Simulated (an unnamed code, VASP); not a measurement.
## Cross-check of MgO (Periclase) between VASP and the unnamed code

Wanted: the spread between two codes on one cell, functional and k mesh. The structure shown is the end of the unnamed-code relaxation below.

Main program and level: unnamed code; plane waves, with VASP 6.6.1 beside it; HSE06.

### 1. Set-up

Symmetry: Fm-3m, No. 225, cubic system. The conventional cell has a = 4.202 Å, b = 4.202 Å, c = 4.202 Å, α = 90.00°, β = 90.00°, γ = 90.00°. Mg has 6 O at 2.10 Å nearest. Nearest to O lie 6 Mg at 2.10 Å. Farther neighbours and most contacts between anions are not listed.

As a file:

```cif
data_structure
_symmetry_space_group_name_H-M 'P 1'
_symmetry_Int_Tables_number 1
_cell_length_a 2.9712
_cell_length_b 2.9712
_cell_length_c 2.9712
_cell_angle_alpha 60.000
_cell_angle_beta 60.000
_cell_angle_gamma 60.000
_cell_volume 18.55
loop_
_atom_site_label
_atom_site_type_symbol
_atom_site_fract_x
_atom_site_fract_y
_atom_site_fract_z
_atom_site_occupancy
Mg1 Mg 0.00000 0.00000 0.00000 1
O2 O 0.50000 0.50000 0.50000 1
```

### 2. The unnamed code: relaxation, HSE06

The unnamed code runs on its PAW soft_1 files.

This run makes the geometry at which the two programs are then compared.

Contents of input.yaml:

```yaml
crystal:
  lattice:
    - [0.0, 2.1074634746, 2.1074634746]
    - [2.1074634746, 0.0, 2.1074634746]
    - [2.1074634746, 2.1074634746, 0.0]
  atoms:
    - { symbol: Mg, position: [0.0, 0.0, 0.0] }
    - { symbol: O, position: [0.5, 0.5, 0.5] }
kpoints:
  mp_grid: { grid: [6, 6, 6] }
hamiltonian:
  xc: hse06
  pseudopotentials: { kind: paw, paw: { folder: soft_1 } }
scf:
  occupations: { method: fixed }
output:
  forces: true
  stress: true
  eigenvalues: true
relax:
  adjacent_minimum: "off"
  f_tol: 0.001
  max_steps: 60
  cell: { stress_tol: 0.01 }
```

The run is started by

```sh
$ dft run input.yaml --threads 4 --pin off --max-ram 16384MiB --backend cpu --events-out ev --progress --plain --runs-dir out
```

Numbers of over 12 decimals in the logs are rounded to 6 here.

The program printed:

```text
Engine: dft, aarch64-unknown-linux-gnu
Pseudopotentials: kind: paw
Pseudopotential: Mg, paw, valence charge 10, recommended cutoff 420 eV (normal), soft_1/Mg.paw
Pseudopotential: O, paw, valence charge 6, recommended cutoff 420 eV (normal), soft_1/O.paw
Functional definition: HSE06
  parameter a = 0.25
  parameter omega = 0.11/bohr
  exchange = pbe_x - a*pbe_x_sr(omega) + a*exact_x_sr(omega)
  correlation = pbe_c
davidson cushion auto → on  (no smearing: the cushion is to keep the highest requested band from converging to the state above it; pin scf.eigensolver.cushion to override)
Crystal: 2 atoms, lattice volume = 18.720 Å³
Basis set: ecut = 420 eV, 339 PW (Γ), exchange–correlation on 40×40×40 points (8 copies of the dense FFT grid, shifted against one another)
Bands: 12, of which v1, the nominal top of the filled ones, is band 8 counted from 1 (7 counted from 0)
Symmetry: 48 space group operations
Space group: Fm-3m (ITA 225), of the structure as read, at distance tolerance 2.7e-5 Å
k-points: 16 of 216
Non-local potential: Mg, projectors of the file, l = 0: 3, l = 1: 2, l = 2: 1
Non-local potential: O, projectors of the file, l = 0: 2, l = 1: 2, l = 2: 1
PAW form: soft (Blöchl's): semilocal exchange-correlation on the pseudo side does not see the compensation charge
PAW frozen core: Mg, regenerated for the run's functional, and the local potential with it (the file was generated under x = pbe(κ = 0.804, μ = 0.219515), c = pbe(β = 0.066725))
PAW frozen core: O, regenerated for the run's functional, and the local potential with it (the file was generated under x = pbe(κ = 0.804, μ = 0.219515), c = pbe(β = 0.066725))
PAW one-centre angular grid: Mg, 110 points (default); XC on 96 Gauss nodes
PAW one-centre angular grid: O, 110 points (default); XC on 96 Gauss nodes
Initial density: superposition of atomic densities (chi_scale 0.1, normalization cell, long waves kept (reshape's long-wave potential 0.00 eV rms))
Initial wavefunctions: pseudopotential atomic-orbital guess
Functional: x = pbe(κ = 0.804, μ = 0.219515), c = pbe(β = 0.066725), warm-up for x = pbe(κ = 0.804, μ = 0.219515) + 0.25 (exact − pbe) at short range (hse, ω = 0.207870 Å⁻¹), c = pbe(β = 0.066725); HSE06 as pw.x's `hse` composes it (authors' and Libxc's form: `xc: wpbeh`)
SCF iter   1: F=—  HF=-2494.085986 eV  |F-HF|=—  |Δ(HF+E_count)|=         —  Δρ=7.11e-2  dr2=5.00e-1  ethr=1.00e-1  ⟨swp⟩=5.6  Hψ=671  notcnv=0
preconditioner: auto → none  [insulator: Δε(μ)=4.373 eV  Ē_g=18.425 eV  n_scr=8 (ndim 8)  ℏωp=24.3 eV  f_vac=0.000]
SCF iter   2: F=—  HF=-2494.083398 eV  |F-HF|=—  |Δ(HF+E_count)|=   2.59e-3  Δρ=2.84e-2  dr2=8.21e-2  ethr=3.13e-3  ⟨swp⟩=3.4  Hψ=521  notcnv=0  defer=2
iter 3 solved again at ethr=1.32e-5 eV; its pass at ethr=5.13e-4 eV (dr2=2.12e-3 eV) is discarded
SCF iter   3: F=-2494.136413 eV  HF=-2494.133398 eV  |F-HF|=3.01e-3  |Δ(HF+E_count)|=   5.00e-2  Δρ=4.68e-3  dr2=2.16e-3  ethr=1.32e-5  ⟨swp⟩=3.1  Hψ=985  notcnv=0  defer=2
SCF 1 stopped early in 3 iterations: F = -2494.136413 eV  dr2 = 2.16e-3
  greatest PAW one-centre occupation: 1.000 electrons in one spin orbital (limit 2), on the Mg atom at site 0 (counted from 0), in its partial waves of l = 0
Initial density: handed on by an earlier stage of this run
Initial wavefunctions: those handed on with the density
Functional: x = pbe(κ = 0.804, μ = 0.219515) + 0.25 (exact − pbe) at short range (hse, ω = 0.207870 Å⁻¹), c = pbe(β = 0.066725); HSE06 as pw.x's `hse` composes it (authors' and Libxc's form: `xc: wpbeh`)
Exchange kernel: α = 0.2500, screened, ω = 0.2079 Å⁻¹, Wigner–Seitz truncation, v(0) = 1038.5218 eV·Å³, q-mesh 6×6×6, nearest image of the exchange supercell L = 17.88 Å, pair-density grid 12×12×12, without the augmentation charges, whose exchange is taken in its separable form by FFT convolution over the k-point mesh (sized by the pseudopotential files, 18×18×18 at the most), smooth part of the exact exchange by density-matrix convolution
Frozen-core exchange: fock
SCF iter   1: F=—  HF=-2494.343886 eV  |F-HF|=—  |Δ(HF+E_count)|=         —  Δρ=1.17e-2  dr2=1.52e-2  ethr=1.35e-4  ⟨swp⟩=4.2  Hψ=706  notcnv=0
preconditioner: auto → none  [insulator: Δε(μ)=6.410 eV  Ē_g=21.041 eV  n_scr=8 (ndim 8)  ℏωp=24.3 eV  f_vac=0.000]
SCF iter   2: F=—  HF=-2494.343600 eV  |F-HF|=—  |Δ(HF+E_count)|=   2.86e-4  Δρ=4.36e-3  dr2=1.58e-3  ethr=8.66e-5  ⟨swp⟩=2.0  Hψ=448  notcnv=0
SCF iter   3: F=—  HF=-2494.346888 eV  |F-HF|=—  |Δ(HF+E_count)|=   3.29e-3  Δρ=1.62e-3  dr2=5.93e-4  ethr=7.86e-6  ⟨swp⟩=2.9  Hψ=482  notcnv=0
SCF iter   4: F=—  HF=-2494.346732 eV  |F-HF|=—  |Δ(HF+E_count)|=   1.56e-4  Δρ=3.87e-4  dr2=2.67e-5  ethr=3.60e-6  ⟨swp⟩=2.8  Hψ=478  notcnv=0
[...]
SCF 17 stopped early in 4 iterations: F = -2494.347564 eV  dr2 = 3.89e-9
hybrid outer 1: dexx = +6.710e-6 eV, tail = 2.51e-8 eV
[...]
relax step   6: F+E_penalty+E_count = -2494.34756399 eV  Δ(F+E_penalty+E_count) = -5.587e-6 eV  max|allowed force component| = 4.372e-30 eV/Å  Δτ_max = 0.0000 Å  P = -0.001 GPa  Ω = 18.547 Å³  energy of the carried Pulay correction = +5.216e-6 eV  (12 SCF iters, accepted)
Exchange kernel: α = 0.2500, screened, ω = 0.2079 Å⁻¹, Wigner–Seitz truncation, v(0) = 1038.2956 eV·Å³, q-mesh 6×6×6, nearest image of the exchange supercell L = 17.83 Å, pair-density grid 12×12×12, without the augmentation charges, whose exchange is taken in its separable form by FFT convolution over the k-point mesh (sized by the pseudopotential files, 18×18×18 at the most), smooth part of the exact exchange by density-matrix convolution
Frozen-core exchange: fock
iter 1 solved again at ethr=1.00e-12 eV; its pass at ethr=1.00e-1 eV (dr2=2.49e-14 eV) is discarded
SCF iter   1: F=—  HF=-2494.347564 eV  |F-HF|=—  |Δ(HF+E_count)|=         —  Δρ=2.06e-8  dr2=2.86e-14  ethr=1.00e-12  ⟨swp⟩=10.6  Hψ=1455  notcnv=0  reapply=6
preconditioner: auto → none  [insulator: Δε(μ)=7.241 eV  Ē_g=21.598 eV  n_scr=8 (ndim 8)  ℏωp=24.4 eV  f_vac=0.000]
SCF iter   2: F=-2494.347564 eV  HF=-2494.347564 eV  |F-HF|=4.55e-13  |Δ(HF+E_count)|=  4.55e-13  Δρ=6.54e-9  dr2=4.97e-15  ethr=1.00e-12  ⟨swp⟩=2.0  Hψ=448  notcnv=0
SCF 20 converged in 2 iterations: F = -2494.347564 eV  dr2 = 4.97e-15
hybrid outer 1: dexx = -2.842e-14 eV, tail = 9.77e-15 eV
Exchange kernel: α = 0.2500, screened, ω = 0.2079 Å⁻¹, Wigner–Seitz truncation, v(0) = 1038.2956 eV·Å³, q-mesh 6×6×6, nearest image of the exchange supercell L = 17.83 Å, pair-density grid 12×12×12, without the augmentation charges, whose exchange is taken in its separable form by FFT convolution over the k-point mesh (sized by the pseudopotential files, 18×18×18 at the most), smooth part of the exact exchange by density-matrix convolution
Frozen-core exchange: fock
SCF iter   1: F=—  HF=-2494.347564 eV  |F-HF|=—  |Δ(HF+E_count)|=         —  Δρ=6.89e-9  dr2=2.79e-15  ethr=1.00e-12  ⟨swp⟩=9.4  Hψ=821  notcnv=0
preconditioner: auto → none  [insulator: Δε(μ)=6.564 eV  Ē_g=21.158 eV  n_scr=8 (ndim 8)  ℏωp=24.4 eV  f_vac=0.000]
SCF iter   2: F=-2494.347564 eV  HF=-2494.347564 eV  |F-HF|=4.55e-13  |Δ(HF+E_count)|=  1.36e-12  Δρ=2.44e-9  dr2=4.25e-16  ethr=1.00e-12  ⟨swp⟩=2.0  Hψ=448  notcnv=0
SCF 21 converged in 2 iterations: F = -2494.347564 eV  dr2 = 4.25e-16
  Residual-converged pass: ⟨swp⟩=2.0  Hψ=365  notcnv=0  max |occ|·‖R‖ = 9.2e-9 eV (tolerance 1.0e-8 eV)  dr2=4.34e-16  dr2_onsite=1.63e-16  max |Δocc| = 0.0e0
hybrid outer 2: dexx = -2.842e-14 eV, tail = 1.18e-15 eV, Δε = 1.42e-7 eV (about 1.42e-7 eV left of the loop's levels)
the search or the solves at the SCF's close seem to have found levels that the self-consistency loop had missed (the run counts 1). By its estimate they hold under 1e-12 electrons; where the run keeps them, the occupations were computed again with them
relax step   7: F+E_penalty+E_count = -2494.34756399 eV  Δ(F+E_penalty+E_count) = +0.000e0 eV  max|allowed force component| = 4.076e-30 eV/Å  Δτ_max = 0.0000 Å  P = -0.001 GPa  Ω = 18.547 Å³  stress off target by 1.00e-3 GPa  SCF on the basis re-selected at this cell (its energy is not comparable with the rows above)  (4 SCF iters)
basis re-selected at this cell: Δ(F+E_penalty+E_count) = +0.000e0 eV, ΔP = -0.000 GPa vs the last step (what re-selecting the basis moved, of the pressure what is left beyond the Pulay correction that the steps carried, after the strain that the cell walked since its last selection, with what the two solves' SCF thresholds leave and, on support functions, any second-order correction that the steps lacked; it is no me [...]
hybrid SCF converged: 2 outer / 4 inner (+0 warm-up), last move |dexx| = 2.84e-14 eV, tail = 1.18e-15 eV
Stability not checked: this state was not tested for a lower state beside it, because the functional holds exact exchange (a hybrid, or Hartree-Fock), whose exchange loop this test does not read (fock_operator; see scf.lower_state_search)
Free energy (F): -2494.347564 eV
Frozen-core exchange: fock
Harris-Foulkes:  -2494.347564 eV  (|F-HF|=4.55e-13)
Internal energy: -2494.347564 eV  (E = F + TS)
E sigma→0 (E₀):  -2494.347564 eV
Fermi energy:    6.888804 eV
--- Per-component energies (eV) ---
  E_band       = -339.592528
  E_kinetic    = 244.789591
  E_local      = -1688.590226  (includes V_loc(G=0)·N_el)
  E_nonlocal   = 244.868031
  E_hartree    = 561.211124
  E_xc         = -81.280426
  E_vxc        = -103.168009  (∫ρ·V_xc dr)
  E_exx        = -71.523002  (= α·E_x^exact, valence–valence)
  E_paw        = -411.282566  (= ΣΔE_a)
  E_vpaw       = -16.868904  (= ΣTr[D̂ρ^β])
  E_aug_tail   = 0.000744  (compensation charges beyond the density's cutoff)
  E_ewald      = -1292.479294
  E_core_change = -0.061541  (= ΣΔE_core)
  E_smearing   = -0.000000  (= −TS)
  E_closure    = 0.000000  (closes the sum)
  Σ components = -2494.347564   (vs F -2494.347564, Δ=0.00e0)
--- Forces (eV/Å), atoms counted from 1 ---
  atom   1  Mg    -0.00000000     0.00000000     0.00000000
  atom   2  O      0.00000000    -0.00000000    -0.00000000
  max |Σ_I F_I| component: 7.63e-30 eV/Å
--- Stress (GPa, compression-positive) ---
       -0.001002      -0.000000      -0.000000
       -0.000000      -0.001002      -0.000000
       -0.000000      -0.000000      -0.001002
  P = ⅓ Tr σ = -0.0010 GPa (-0.010 kbar)
--- Band table (eV; the first three rows and the last of 16) ---
  k-point 0: bands = [... 4 lower, -11.9574, 6.8888, 6.8888, 6.8888, 13.4528, 24.7069, 24.7069, 24.7069]
  k-point 1: bands = [... 4 lower, -11.6461, 5.3263, 6.6982, 6.6982, 14.9115, 22.3417, 25.3240, 25.3240]
  k-point 2: bands = [... 4 lower, -10.9501, 2.9805, 6.3409, 6.3409, 16.4613, 21.3822, 25.6157, 25.6157]
  k-point 15: bands = [... 4 lower, -10.2696, 3.0779, 4.4851, 5.0938, 19.3517, 20.4377, 21.5954, 25.7561]
--- Relaxed structure (5 steps of the walk, 5 accepted, 2 SCFs on fresh bases) ---
  F+E_penalty+E_count = -2494.34756399 eV   max|allowed force component| = 4.076e-30 eV/Å   (the final SCF, on the basis selected at the relaxed cell)
  cell:  # Å, volume = 18.5474 Å³
    - [0, 2.100959, 2.100959]
    - [2.100959, 0, 2.100959]
    - [2.100959, 2.100959, 0]
  atoms:
    - { symbol: Mg, position: [0, 0, 0] }
    - { symbol: O, position: [0.5, 0.5, 0.5] }
```

Wall time 14 s (4 threads of Arm Neoverse V1, shared host); peak memory 0.56 GiB.

The column dr2 measures how far the density is from self-consistency, as an energy; F and HF (Harris–Foulkes) agree once it is small.

(Part 1 of 2 ends here.)

[Lines on the potential files, build, host, timing and source positions are cut from VASP's logs without a mark.]

[Logs are printed without paths, hosts, clocks, repeated set-up lines and the standing remarks that a program may print on its own settings, such as how far it seeks lower states.]

[Hosts, paths, dates, database ids (printed as entryN), source tags and the programs' standing remarks are cut or masked in the printed files.]

[VASP runs that did not converge can be left out without a line of their own.]
